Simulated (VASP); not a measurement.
# InSe: convergence, band structure

InSe, sheet, 4 atoms in the cell. PBE, spin-orbit coupling; PAW potentials Se, In_d (PBE set). VASP 6.6.1.

Wanted: band energies at the path's corners within 0.02 eV; smallest gap over path and mesh within 0.01 eV.

Caution: a tighter k mesh was faster here than the one chosen; What the run is for: bands; Accuracy asked: standard; Route: KPOINTS_OPT.

Band energies at the path's corners: counted from the valence top.

POSCAR:
```
InSe
1.0
    4.0000000001      0.0000000000      0.0000000000
    2.0000000000      3.4641016152      0.0000000000
    0.0000000000      0.0000000000     21.3577120000
Se In
2 2
Direct
    0.0000000000      0.0000000000      0.6254280421
    0.0000000000      0.0000000000      0.3745719579
    0.6666666667      0.6666666667      0.4340455569
    0.6666666667      0.6666666667      0.5661125124
```

The series start from Plane-wave cutoff (eV): 280; k-point mesh: 5 × 5 × 1; k points a path segment: 12; Electronic threshold (eV): 1e-6; Precision mode (PREC): Accurate; Bands in all (NBANDS): 66; Aspherical gradient terms in the spheres (LASPH): yes. Each series keeps the choices made before it, and each single choice may use up half of a tolerance.

## Plane-wave cutoff (eV)

| Plane-wave cutoff (eV) | Band energies at the path's corners, largest deviation (eV) | Smallest gap over path and mesh (eV) | Time (s) |
|---|---|---|---|
| 190 | 0.018 | 1.585 | 226 |
| 240 | 0.003 | 1.593 | 307 |
| 280 | 0.002 | 1.593 | 511 |
| 310 | 0.002 | 1.594 | 475 |
| 380 | 0.000 | 1.595 | 826 |
| 480 (reference) | 0.000 | 1.595 | 1378 |

Chosen: 240, the loosest value from which every tighter one stays within half of the tolerance.

## k-point mesh

| k-point mesh | Band energies at the path's corners, largest deviation (eV) | Smallest gap over path and mesh (eV) | Time (s) |
|---|---|---|---|
| 2 × 2 × 1 | 0.093 | 1.571 | 366 |
| 3 × 3 × 1 | 0.027 | 1.583 | 381 |
| 4 × 4 × 1 | 0.010 | 1.591 | 481 |
| 5 × 5 × 1 | 0.004 | 1.593 | 307 |
| 7 × 7 × 1 | 0.000 | 1.593 | 448 |
| 8 × 8 × 1 (reference) | 0.000 | 1.593 | 412 |

Chosen: 4 × 4 × 1.

## Electronic threshold (eV)

| Electronic threshold (eV) | Band energies at the path's corners, largest deviation (eV) | Smallest gap over path and mesh (eV) | Time (s) |
|---|---|---|---|
| 0.0001 | 0.003 | 1.576 | 119 |
| 1e-5 | 0.000 | 1.591 | 147 |
| 1e-6 | 0.000 | 1.591 | 155 |
| 1e-7 (reference) | 0.000 | 1.591 | 159 |

Chosen: 1e-5.

## Precision mode (PREC)

| Precision mode (PREC) | Band energies at the path's corners, largest deviation (eV) | Smallest gap over path and mesh (eV) | Time (s) |
|---|---|---|---|
| SingleN | 0.017 | 1.587 | 76 |
| Normal | 0.000 | 1.591 | 73 |
| Accurate (reference) | 0.000 | 1.591 | 147 |

Chosen: Normal.

Also changed on the way: k points a path segment: 5.

A joint check of all choices isn't shown.

## The input

INCAR:
```
SYSTEM = InSe
  GGA = PE
  LSORBIT = .True.
  MAGMOM = 0 0 0 0 0 0 0 0 0 0 0 0
  LORBIT = 11
  LDIPOL = .True.
  IDIPOL = 3
  DIPOL = 0.5 0.5 0.500
  ISMEAR = 0
  SIGMA = 0.03
  LWAVE = .False.
  LCHARG = .False.
  NBANDS = 66
  PREC = Normal
  LASPH = .True.
  LREAL = .False.
  ALGO = Normal
  EDIFF = 1E-5
  NELM = 200
  GGA_COMPAT = .False.
  ENCUT = 240
  EFERMI = MIDGAP
  NELMDL = -8
  KPAR = 2
```

KPOINTS:
```
Automatic mesh
0
Gamma
  4 4 1
  0 0 0
```

KPOINTS_OPT:
```
path GMKGALHA,LM,KH
5
line-mode
reciprocal
 0.0000000000  0.0000000000  0.0000000000  G
 0.5000000000  0.0000000000  0.0000000000  M

 0.5000000000  0.0000000000  0.0000000000  M
 0.3333333333 -0.3333333333  0.0000000000  K

 0.3333333333 -0.3333333333  0.0000000000  K
 0.0000000000  0.0000000000  0.0000000000  G

 0.0000000000  0.0000000000  0.0000000000  G
 0.0000000000  0.0000000000 -0.5000000000  A

 0.0000000000  0.0000000000 -0.5000000000  A
 0.5000000000  0.0000000000 -0.5000000000  L

 0.5000000000  0.0000000000 -0.5000000000  L
 0.3333333333 -0.3333333333 -0.5000000000  H

 0.3333333333 -0.3333333333 -0.5000000000  H
 0.0000000000  0.0000000000 -0.5000000000  A

 0.5000000000  0.0000000000 -0.5000000000  L
 0.5000000000  0.0000000000  0.0000000000  M

 0.3333333333 -0.3333333333  0.0000000000  K
 0.3333333333 -0.3333333333 -0.5000000000  H
```

Commands:
```
cat potpaw_PBE.64/Se/POTCAR potpaw_PBE.64/In_d/POTCAR > POTCAR
mpirun -np 2 vasp_ncl > vasp.out
```

Limits: PBE gaps are mostly well below measured ones.

The chosen input took VASP 6.6.1 73 s on 2 cores (Intel Xeon 6975P-C (Granite Rapids)), a shared host.

## An input that fails: fixed density asked without a density file (and a path of k points in place of the mesh)

VASP's message: ERROR: charge density could not be read from file CHGCAR for ICHARG>10.

Changes against the starting input:
```
- NELM = 200
+ NELM = 59
+ ICHARG = 11
```
